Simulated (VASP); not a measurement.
# BeF2 (P1) in VASP: notebook

One crystal, BeF2, is run at these levels: LDA; tasks: single point.

Everything below comes from runs of VASP 6.6.1. Logs are shortened: lines on timing, memory, paths and dates and some standing lists are left out, and cuts for length are marked.

## 1. The structure

The typed cell holds 9 atoms: a = 4.919 Å, b = 4.919 Å, c = 5.401 Å, α = 90.00°, β = 90.00°, γ = 120.00°.

## 2. Single point, LDA

The input, INCAR:

```
ALGO = Normal ; EDIFF = 1E-6
ENCUT = 520 ; GGA = CA
ISIF = 2 ; ISMEAR = -1
LASPH = True ; LCHARG = True
LELF = True ; LREAL = False
LVHAR = True ; LWAVE = False
NBANDS = 34 ; NELM = 100
PREC = Accurate ; SIGMA = 0.05
```

The input, KPOINTS:

```
k-points
0
Gamma
  4 4 3
```

The input, POSCAR:

```
BeF2
1.0
    4.9194783800      0.0000000000      0.0000000000
   -2.4597391900      4.2603932500      0.0000000000
    0.0000000000      0.0000000000      5.4013893100
Be F
3 6
Direct
    0.5075981747      0.0029882218     -0.0053908353
    0.5040353977      0.5046320548      0.3358508146
   -0.0076962106      0.4933859099      0.6580405144
    0.2096217384      0.4220368624      0.5011279218
    0.7978310263      0.2185453186      0.8349057513
    0.5794642005      0.7927643769      0.1710537691
    0.7833490390      0.5773265179      0.5041338152
    0.2126461436      0.7877559190      0.8289857929
    0.4179970651      0.2071766497      0.1683157699
```

Potentials or basis: VASP PAW LDA potentials, release 64 (Be, F).

On the command line:

```console
cat potpaw_LDA.64/Be/POTCAR potpaw_LDA.64/F/POTCAR > POTCAR
mpirun -np 1 vasp_std > vasp.out
```

OUTCAR:

```text
EDIFF = 1E-6
   ENCUT = 520
   GGA = CA
   ISIF = 2
   ISMEAR = -1
   LASPH = True
   LREAL = False
   NELM = 100
   PREC = Accurate

 ion  position               nearest neighbor table
   1  0.508  0.003  0.995-   5 1.55   6 1.57   8 1.58   9 1.59
   2  0.504  0.505  0.336-   7 1.53   6 1.55   4 1.57   9 1.59
   3  0.992  0.493  0.658-   7 1.53   4 1.54   5 1.54   8 1.60
   4  0.210  0.422  0.501-   3 1.54   2 1.57
   5  0.798  0.219  0.835-   3 1.54   1 1.55
   6  0.579  0.793  0.171-   2 1.55   1 1.57
   7  0.783  0.577  0.504-   3 1.53   2 1.53
   8  0.213  0.788  0.829-   1 1.58   3 1.60
   9  0.418  0.207  0.168-   2 1.59   1 1.59

  LATTYP: Found a hexagonal cell.
 ALAT       =     4.9194783800
 C/A-ratio  =     1.0979597617

  Lattice vectors:

 A1 = (   4.9194783800,   0.0000000000,   0.0000000000)
 A2 = (  -2.4597391900,   4.2603932500,   0.0000000000)
 A3 = (   0.0000000000,   0.0000000000,   5.4013893100)

Analysis of symmetry for initial positions (statically):
=====================================================================
 Subroutine PRICEL returns:
 Original cell was already a primitive cell.

 Routine SETGRP: Setting up the symmetry group for a
 hexagonal supercell.

 Subroutine GETGRP returns: Found  1 space group operations
 (whereof  1 operations were pure point group operations)
 out of a pool of 24 trial point group operations.

The static configuration has the point symmetry C_1 .

Analysis of symmetry for dynamics (positions and initial velocities):
=====================================================================
 Subroutine PRICEL returns:
 Original cell was already a primitive cell.

 Routine SETGRP: Setting up the symmetry group for a
 hexagonal supercell.

 Subroutine GETGRP returns: Found  1 space group operations
 (whereof  1 operations were pure point group operations)
 out of a pool of 24 trial point group operations.

The dynamic configuration has the point symmetry C_1 .

 Subroutine INISYM returns: Found  1 space group operations
 (whereof  1 operations are pure point group operations),
 and found     1 'primitive' translations

----------------------------------------------------------------------------------------

                                     Primitive cell

  volume of cell :     113.2072

  direct lattice vectors                    reciprocal lattice vectors
     4.919478380  0.000000000  0.000000000     0.203273584  0.117360058  0.000000000
    -2.459739190  4.260393250  0.000000000     0.000000000  0.234720117  0.000000000
     0.000000000  0.000000000  5.401389310     0.000000000  0.000000000  0.185137553

  length of vectors
     4.919478380  4.919478380  5.401389310     0.234720116  0.234720117  0.185137553

  position of ions in fractional coordinates (direct lattice)
     0.507598175  0.002988222  0.994609165
     0.504035398  0.504632055  0.335850815
     0.992303789  0.493385910  0.658040514
     0.209621738  0.422036862  0.501127922
     0.797831026  0.218545319  0.834905751
     0.579464200  0.792764377  0.171053769
     0.783349039  0.577326518  0.504133815
     0.212646144  0.787755919  0.828985793
     0.417997065  0.207176650  0.168315770

  ion indices of the primitive-cell ions
   primitive index   ion index
                 1           1
                 2           2
                 3           3
                 4           4
                 5           5
                 6           6
                 7           7
                 8           8
                 9           9

----------------------------------------------------------------------------------------

 KPOINTS: k-points

Automatic generation of k-mesh.
 Grid dimensions read from file:
 generate k-points for:    4    4    3

 Generating k-lattice:

  Cartesian coordinates                     Fractional coordinates (reciprocal lattice)
     0.050818396  0.029340015  0.000000000     0.250000000  0.000000000  0.000000000
     0.000000000  0.058680029  0.000000000     0.000000000  0.250000000  0.000000000
     0.000000000  0.000000000  0.061712518     0.000000000  0.000000000  0.333333333

  Length of vectors
     0.058680029  0.058680029  0.061712518

  Shift w.r.t. Gamma in fractional coordinates (k-lattice)
     0.000000000  0.000000000  0.000000000

 Subroutine IBZKPT returns following result:
 ===========================================

 Found     26 irreducible k-points:

 Following reciprocal coordinates:
            Coordinates               Weight
  0.000000  0.000000  0.000000      1.000000
  0.250000 -0.000000  0.000000      2.000000
  0.000000  0.250000  0.000000      2.000000
 -0.250000  0.250000  0.000000      2.000000
  0.500000 -0.000000  0.000000      1.000000
  0.000000  0.500000  0.000000      1.000000
[... 16 lines left out ...]
  0.500000  0.250000  0.333333      2.000000
 -0.250000 -0.250000  0.333333      2.000000
 [... further k-points ...]
   k-points           NKPTS =     26   k-points in BZ     NKDIM =     26   number of bands    NBANDS=     34
   number of dos      NEDOS =    301   number of ions     NIONS =      9
   total plane-waves  NPLWV =  64000
   dimension x,y,z NGX =    40 NGY =   40 NGZ =   40
   dimension x,y,z NGXF=    80 NGYF=   80 NGZF=   80
   ions per type =               3   6
   NGX,Y,Z   is equivalent  to a cutoff of  13.52, 13.52, 12.31 a.u.
   NGXF,Y,Z  is equivalent  to a cutoff of  27.03, 27.03, 24.62 a.u.
 SYSTEM =  unknown system
   PREC   = accura    normal or accurate (medium, high low for compatibility)
   ISTART =      0    job   : 0-new  1-cont  2-samecut
   ICHARG =      2    charge: 1-file 2-atom 10-const
   ISPIN  =      1    spin polarized calculation?
   LNONCOLLINEAR =      F non collinear calculations
   LSORBIT =      F    spin-orbit coupling
   LASPH  =      T    aspherical Exc in radial PAW
   ENCUT  =  520.0 eV  38.22 Ry    6.18 a.u.   9.15  9.15 10.04*2*pi/ulx,y,z
   NELM   =    100;   NELMIN=  2; NELMDL= -5     # of ELM steps
   EDIFF  = 0.1E-05   stopping-criterion for ELM
   LREAL  =      F    real-space projection
   EDIFFG = 0.1E-04   stopping-criterion for IOM
   NSW    =      0    number of steps for IOM
   IBRION =     -1    ionic relax: 0-MD 1-quasi-New 2-CG
   NFREE  =      0    steps in history (QN), initial steepest desc. (CG)
   ISIF   =      2    stress and relaxation
   ISYM   =      2    0-nonsym 1-usesym 2-fastsym
   POTIM  = 0.5000    time-step for ionic-motion
   TEBEG  =    0.0;   TEEND  =   0.0 temperature during run
   PSTRESS=    0.0 pullay stress
   NELECT =      48.0000    total number of electrons
   NUPDOWN=      -1.0000    fix difference up-down
   EMIN   =  10.00;   EMAX   =-10.00  energy-range for DOS
   EFERMI =   0.00;   METHOD = LEGACY
   ISMEAR =    -1;   SIGMA  =   0.05  broadening in eV -4-tet -1-fermi 0-gaus
   EFERMI_NEDOS =   21; number of points for ismear=-14 and -15
   IALGO  =     38    algorithm
   IMIX   =      4    mixing-type and parameters
     AMIX     =   0.40;   BMIX     =  1.00
     AMIX_MAG =   1.60;   BMIX_MAG =  1.00
  volume/ion in A,a.u.               =      12.58        84.88
  Fermi-wavevector in a.u.,A,eV,Ry     =   1.229883  2.324142 20.580342  1.512612
  Thomas-Fermi vector in A             =   2.364753
   LORBIT       =      0    0 simple, 1 ext, 2 COOP (PROOUT), +10 PAW based schemes
   GGA     = CA    functional components
   LHFCALC =     F    Hartree Fock is set to
   AEXX    =    0.0000 exact exchange contribution
   IVDW    =     0    specifies the selected vdW correction
   LEPSILON=     F    determine dielectric tensor
   LRPA    =     F    only Hartree local field effects (RPA)
 non-spin polarized calculation
  energy-cutoff  :      520.00
  volume of cell :      113.21
 maximum number of plane-waves:      3068
 NGX is ok and might be reduce to    40
   NGX = 19   NGY = 19   NGZ = 21

 number of electron      48.0000008 magnetization

 Free energy of the ion-electron system (eV)
  ---------------------------------------------------
  ext. energy  EPLUGINS =         0.00000000
  ---------------------------------------------------
  free energy    TOTEN  =       -56.00673020 eV

  energy without entropy =      -56.00673020  energy(sigma->0) =      -56.00673020

 E-fermi :  -2.9798     XC(G=0):  -8.6054

 val. band max:       -4.1795104101   @ k =   0.5000  -0.0000   0.0000
 cond. band min:       3.4912942898   @ k =   0.0000   0.0000   0.0000
 fundamental gap:      7.6708046998
 Fermi energy:        -2.9798310590

 k-point     1 :       0.0000    0.0000    0.0000
  band No.  band energies     occupation
      1     -24.9315      2.00000
      2     -24.3927      2.00000
      3     -24.2345      2.00000
      4     -24.1174      2.00000
      5     -23.8113      2.00000
      6     -23.7722      2.00000
[... 26 lines left out ...]
     33      12.2191      0.00000
     34      12.4008      0.00000

 k-point     2 :       0.2500   -0.0000    0.0000
  band No.  band energies     occupation
      1     -24.8520      2.00000
      2     -24.3967      2.00000
      3     -24.3354      2.00000
      4     -24.0879      2.00000
      5     -23.8305      2.00000
      6     -23.7697      2.00000
[... 26 lines left out ...]
     33      12.1053      0.00000
     34      12.2505      0.00000

 k-point     3 :       0.0000    0.2500    0.0000
  band No.  band energies     occupation
      1     -24.8735      2.00000
      2     -24.4204      2.00000
      3     -24.2228      2.00000
      4     -24.1097      2.00000
      5     -23.8977      2.00000
      6     -23.7487      2.00000
[... 26 lines left out ...]
     33      11.9920      0.00000
     34      12.1694      0.00000

 k-point     4 :      -0.2500    0.2500    0.0000
  band No.  band energies     occupation
      1     -24.8541      2.00000
      2     -24.4520      2.00000
      3     -24.2341      2.00000
      4     -24.1190      2.00000
      5     -23.8625      2.00000
      6     -23.7503      2.00000
[... 26 lines left out ...]
     33      12.0331      0.00000
     34      12.1780      0.00000

 k-point     5 :       0.5000   -0.0000    0.0000
  band No.  band energies     occupation
      1     -24.7221      2.00000
      2     -24.4934      2.00000
      3     -24.3820      2.00000
      4     -24.0719      2.00000
      5     -23.8466      2.00000
      6     -23.7691      2.00000
[... 621 lines left out ...]
 k-point    22 :      -0.2500    0.5000    0.3333
  band No.  band energies     occupation
      1     -24.7684      2.00000
      2     -24.4686      2.00000
      3     -24.2593      2.00000
      4     -24.1414      2.00000
      5     -23.8923      2.00000
      6     -23.7571      2.00000
[... 26 lines left out ...]
     33      11.1133      0.00000
     34      11.4300      0.00000

 k-point    23 :       0.5000    0.2500    0.3333
  band No.  band energies     occupation
      1     -24.7209      2.00000
      2     -24.5026      2.00000
      3     -24.3462      2.00000
      4     -24.0896      2.00000
      5     -23.8791      2.00000
      6     -23.7479      2.00000
[... 26 lines left out ...]
     33      11.1952      0.00000
     34      11.4604      0.00000

 k-point    24 :      -0.2500   -0.2500    0.3333
  band No.  band energies     occupation
      1     -24.7427      2.00000
      2     -24.5225      2.00000
      3     -24.2353      2.00000
      4     -24.1449      2.00000
      5     -23.8620      2.00000
      6     -23.7798      2.00000
[... 26 lines left out ...]
     33      11.2328      0.00000
     34      11.4855      0.00000

 [... further k-points ...]
[... 5 lines left out ...]
  --------------------------------------------------------------------------------------
  -------------------------------------------------------------------------------------
  Total       -3.3411165     -4.0238617     -3.7815179     -0.0183832     -0.7021021      0.0977536
  in kB      -47.2854985    -56.9481221    -53.5183255     -0.2601699     -9.9365730      1.3834683
  external PRESSURE =     -52.5839820 kB  Pullay stress =       0.0000000 kB

 VOLUME and BASIS-vectors are now :
 -----------------------------------------------------------------------------
  energy-cutoff  :      520.00
  volume of cell :      113.21
      direct lattice vectors                 reciprocal lattice vectors
     4.919478380  0.000000000  0.000000000     0.203273584  0.117360058  0.000000000
    -2.459739190  4.260393250  0.000000000     0.000000000  0.234720117  0.000000000
     0.000000000  0.000000000  5.401389310     0.000000000  0.000000000  0.185137553

 POSITION                                       TOTAL-FORCE (eV/Angst)
 -----------------------------------------------------------------------------------
      2.48977      0.01273      5.37227        -0.463764     -0.189344      0.260230
      1.23833      2.14993      1.81406        -0.335099     -0.376145     -0.327132
      3.66802      2.10202      3.55433         0.391557      0.537480      0.523138
     -0.00687      1.79804      2.70679         0.146003      0.078764     -0.272028
      3.38735      0.93109      4.50965        -0.257354     -0.276832      0.082657
      0.90067      3.37749      0.92393        -0.079336     -0.024964     -0.146004
      2.43360      2.45964      2.72302         0.038012     -0.077397     -0.082729
     -0.89157      3.35615      4.47767         0.274767      0.052238      0.007182
      1.54673      0.88265      0.90914         0.285214      0.276199     -0.045315
 -----------------------------------------------------------------------------------
    total drift:                               -0.000021      0.000737     -0.000171

  FREE ENERGIE OF THE ION-ELECTRON SYSTEM (eV)
  ---------------------------------------------------
  free  energy   TOTEN  =       -56.0067302046 eV

  energy  without entropy=      -56.0067302046  energy(sigma->0) =      -56.00673020
```

It took 60 s on 1 thread of Intel Xeon Platinum 8488C (Sapphire Rapids), shared host; peak memory 0.23 GiB.

Results:

* Free energy: -56.0067 eV
* Pressure: -5.3 GPa
* Largest force: 0.846 eV/Å
* Band gap on the k mesh: 7.67 eV, indirect (least direct gap 7.76 eV)

Forces on the atoms (eV/Å):
```
Be  -0.464 -0.189  0.260
Be  -0.335 -0.376 -0.327
Be   0.392  0.537  0.523
F    0.146  0.079 -0.272
F   -0.257 -0.277  0.083
F   -0.079 -0.025 -0.146
F    0.038 -0.077 -0.083
F    0.275  0.052  0.007
F    0.285  0.276 -0.045
```

Stress tensor (GPa, compression positive):
```
-4.73 -0.03  0.14
-0.03 -5.69 -0.99
 0.14 -0.99 -5.35
```

Levels at points of the mesh, in eV from the valence-band top:
```
           k point  band 21  band 22  band 23  band 24  band 25  band 26  band 27  band 28
(0.00, 0.00, 0.00)    -0.56    -0.32    -0.21    -0.09     7.67    11.81    11.84    12.51
(0.50, 0.00, 0.00)    -0.63    -0.45    -0.25     0.00     9.91    10.21    12.51    12.76
(0.00, 0.50, 0.00)    -0.66    -0.54    -0.26    -0.07     9.93    10.15    12.43    13.00
(0.50, 0.50, 0.00)    -0.65    -0.52    -0.23    -0.01     9.91    10.19    12.47    12.84
```

Caveat: an odd mesh through Γ misses points on the zone boundary, where band edges often lie.

## 3. Single point, LDA

The input, INCAR:

```
  PREC = Accurate
  ENCUT = 520
  EDIFF = 1E-7
  ISMEAR = -1
  SIGMA = 0.05
  LREAL = F
  LASPH = T
  NELM = 100
  ALGO = Normal
  ISIF = 2
  LWAVE = F
  LCHARG = T
  GGA = CA
  LELF = T
  LVHAR = T
  NBANDS = 34
```

The input, KPOINTS:

```
Automatic mesh
0
Gamma
  4 4 3
```

The input, POSCAR:

```
BeF2
1.0
    4.9194783800      0.0000000000      0.0000000000
   -2.4597391900      4.2603932500      0.0000000000
    0.0000000000      0.0000000000      5.4013893100
Be F
3 6
Direct
    0.5069181236      0.0027363671     -0.0059086650
    0.4964252922      0.5022127946      0.3358835840
   -0.0046677213      0.4985903590      0.6581528929
    0.2078466504      0.4218638737      0.4982645845
    0.8036196729      0.2244447740      0.8374260288
    0.5818287857      0.7987591286      0.1749629486
    0.7801953789      0.5789655685      0.5077438123
    0.2158729090      0.7868273662      0.8254046772
    0.4196332328      0.2084316982      0.1707229283
```

Potentials or basis: VASP PAW LDA potentials, release 64 (Be, F).

On the command line:

```console
cat potpaw_LDA.64/Be/POTCAR potpaw_LDA.64/F/POTCAR > POTCAR
mpirun -np 1 vasp_std > vasp.out
```

Wall time 66 s (1 thread of Intel Xeon Platinum 8488C (Sapphire Rapids), shared host); peak memory 0.23 GiB.

The run converged. Its results:

| Item | Value |
| --- | --- |
| Free energy | -56.0086 eV |
| Pressure | -5.3 GPa |
| Largest force | 0.611 eV/Å |
| Band gap on the k mesh | 7.68 eV, indirect (least direct gap 7.77 eV) |

Forces on the atoms (eV/Å):
```
Be  -0.275  0.017  0.285
Be   0.111 -0.104 -0.266
Be   0.205  0.284  0.376
F   -0.092  0.027 -0.146
F   -0.393 -0.441  0.156
F   -0.113 -0.174 -0.212
F   -0.021 -0.132 -0.172
F    0.348  0.343  0.194
F    0.230  0.180 -0.215
```

Stress tensor (GPa, compression positive):
```
-4.89 -0.01 -0.25
-0.01 -5.56 -0.69
-0.25 -0.69 -5.45
```

Levels at points of the mesh, in eV from the valence-band top:
| k point | band 22 | band 23 | band 24 | band 25 | band 26 | band 27 |
| --- | --- | --- | --- | --- | --- | --- |
| (0.00, 0.00, 0.00) | -0.33 | -0.23 | -0.09 | 7.68 | 11.81 | 11.88 |
| (0.50, 0.00, 0.00) | -0.52 | -0.25 | 0.00 | 9.93 | 10.21 | 12.55 |
| (0.00, 0.50, 0.00) | -0.58 | -0.25 | -0.08 | 9.93 | 10.17 | 12.40 |
| (0.50, 0.50, 0.00) | -0.51 | -0.25 | -0.03 | 9.94 | 10.18 | 12.48 |

Caveat: an odd mesh through Γ misses points on the zone boundary, where band edges often lie.

## 4. Single point, LDA

The input, INCAR:

```
ALGO = Normal
EDIFF = 1E-6
ENCUT = 520
GGA = CA
ISIF = 2
ISMEAR = -1
LASPH = True
LCHARG = False
LREAL = False
LWAVE = False
NBANDS = 34
NELM = 100
PREC = Accurate
SIGMA = 0.05
```

The input, KPOINTS:

```
k-points
0
Gamma
  4 4 3
```

The input, POSCAR:

```
BeF2
1.0
    4.9194783800      0.0000000000      0.0000000000
   -2.4597391900      4.2603932500      0.0000000000
    0.0000000000      0.0000000000      5.4013893100
Be F
3 6
Direct
    0.5038278279      0.0051514024     -0.0021624066
    0.4905301066      0.4953404243      0.3326820003
    0.0026830680      0.5082751457      0.6673818148
    0.2067438854      0.4223553776      0.4933538109
    0.8015119116      0.2273348828      0.8391192969
    0.5798207028      0.8017656586      0.1770899939
    0.7758934730      0.5815763604      0.5102326164
    0.2235464581      0.7906382820      0.8218689202
    0.4259736372      0.2124371970      0.1699061014
```

On the command line:

```console
cat potpaw_LDA.64/Be/POTCAR potpaw_LDA.64/F/POTCAR > POTCAR
mpirun -np 1 vasp_std > vasp.out
```

Run time: 64 s. Hardware: 1 thread of Intel Xeon Platinum 8488C (Sapphire Rapids), shared host; peak memory 0.23 GiB.

Results (log left out):

| Quantity | Value |
| --- | --- |
| Free energy | -56.0115 eV |
| Pressure | -5.0 GPa |
| Largest force | 0.781 eV/Å |
| Band gap on the k mesh | 7.69 eV, indirect (least direct gap 7.78 eV) |

Forces on the atoms (eV/Å):
```
Be   0.209  0.024  0.126
Be   0.251  0.518  0.113
Be  -0.164 -0.290 -0.534
F   -0.507 -0.003  0.204
F   -0.278 -0.304  0.176
F   -0.094 -0.315 -0.269
F    0.315 -0.221 -0.005
F    0.273  0.571  0.458
F   -0.005  0.020 -0.270
```

Stress tensor (GPa, compression positive):
```
-5.23  0.28 -0.69
 0.28 -4.51  0.36
-0.69  0.36 -5.21
```

Levels at points of the mesh, in eV from the valence-band top:
| k point | band 21 | band 22 | band 23 | band 24 | band 25 | band 26 | band 27 | band 28 |
| --- | --- | --- | --- | --- | --- | --- | --- | --- |
| (0.00, 0.00, 0.00) | -0.54 | -0.30 | -0.24 | -0.09 | 7.69 | 11.85 | 11.88 | 12.54 |
| (0.50, 0.00, 0.00) | -0.65 | -0.47 | -0.24 | -0.03 | 9.98 | 10.16 | 12.52 | 12.86 |
| (0.00, 0.50, 0.00) | -0.60 | -0.58 | -0.22 | 0.00 | 9.92 | 10.21 | 12.42 | 12.93 |
| (0.50, 0.50, 0.00) | -0.61 | -0.55 | -0.24 | -0.06 | 9.98 | 10.17 | 12.52 | 12.95 |

Caveat: an odd mesh through Γ misses points on the zone boundary, where band edges often lie. A hybrid or GW would open this gap; LDA tends to underestimate it.
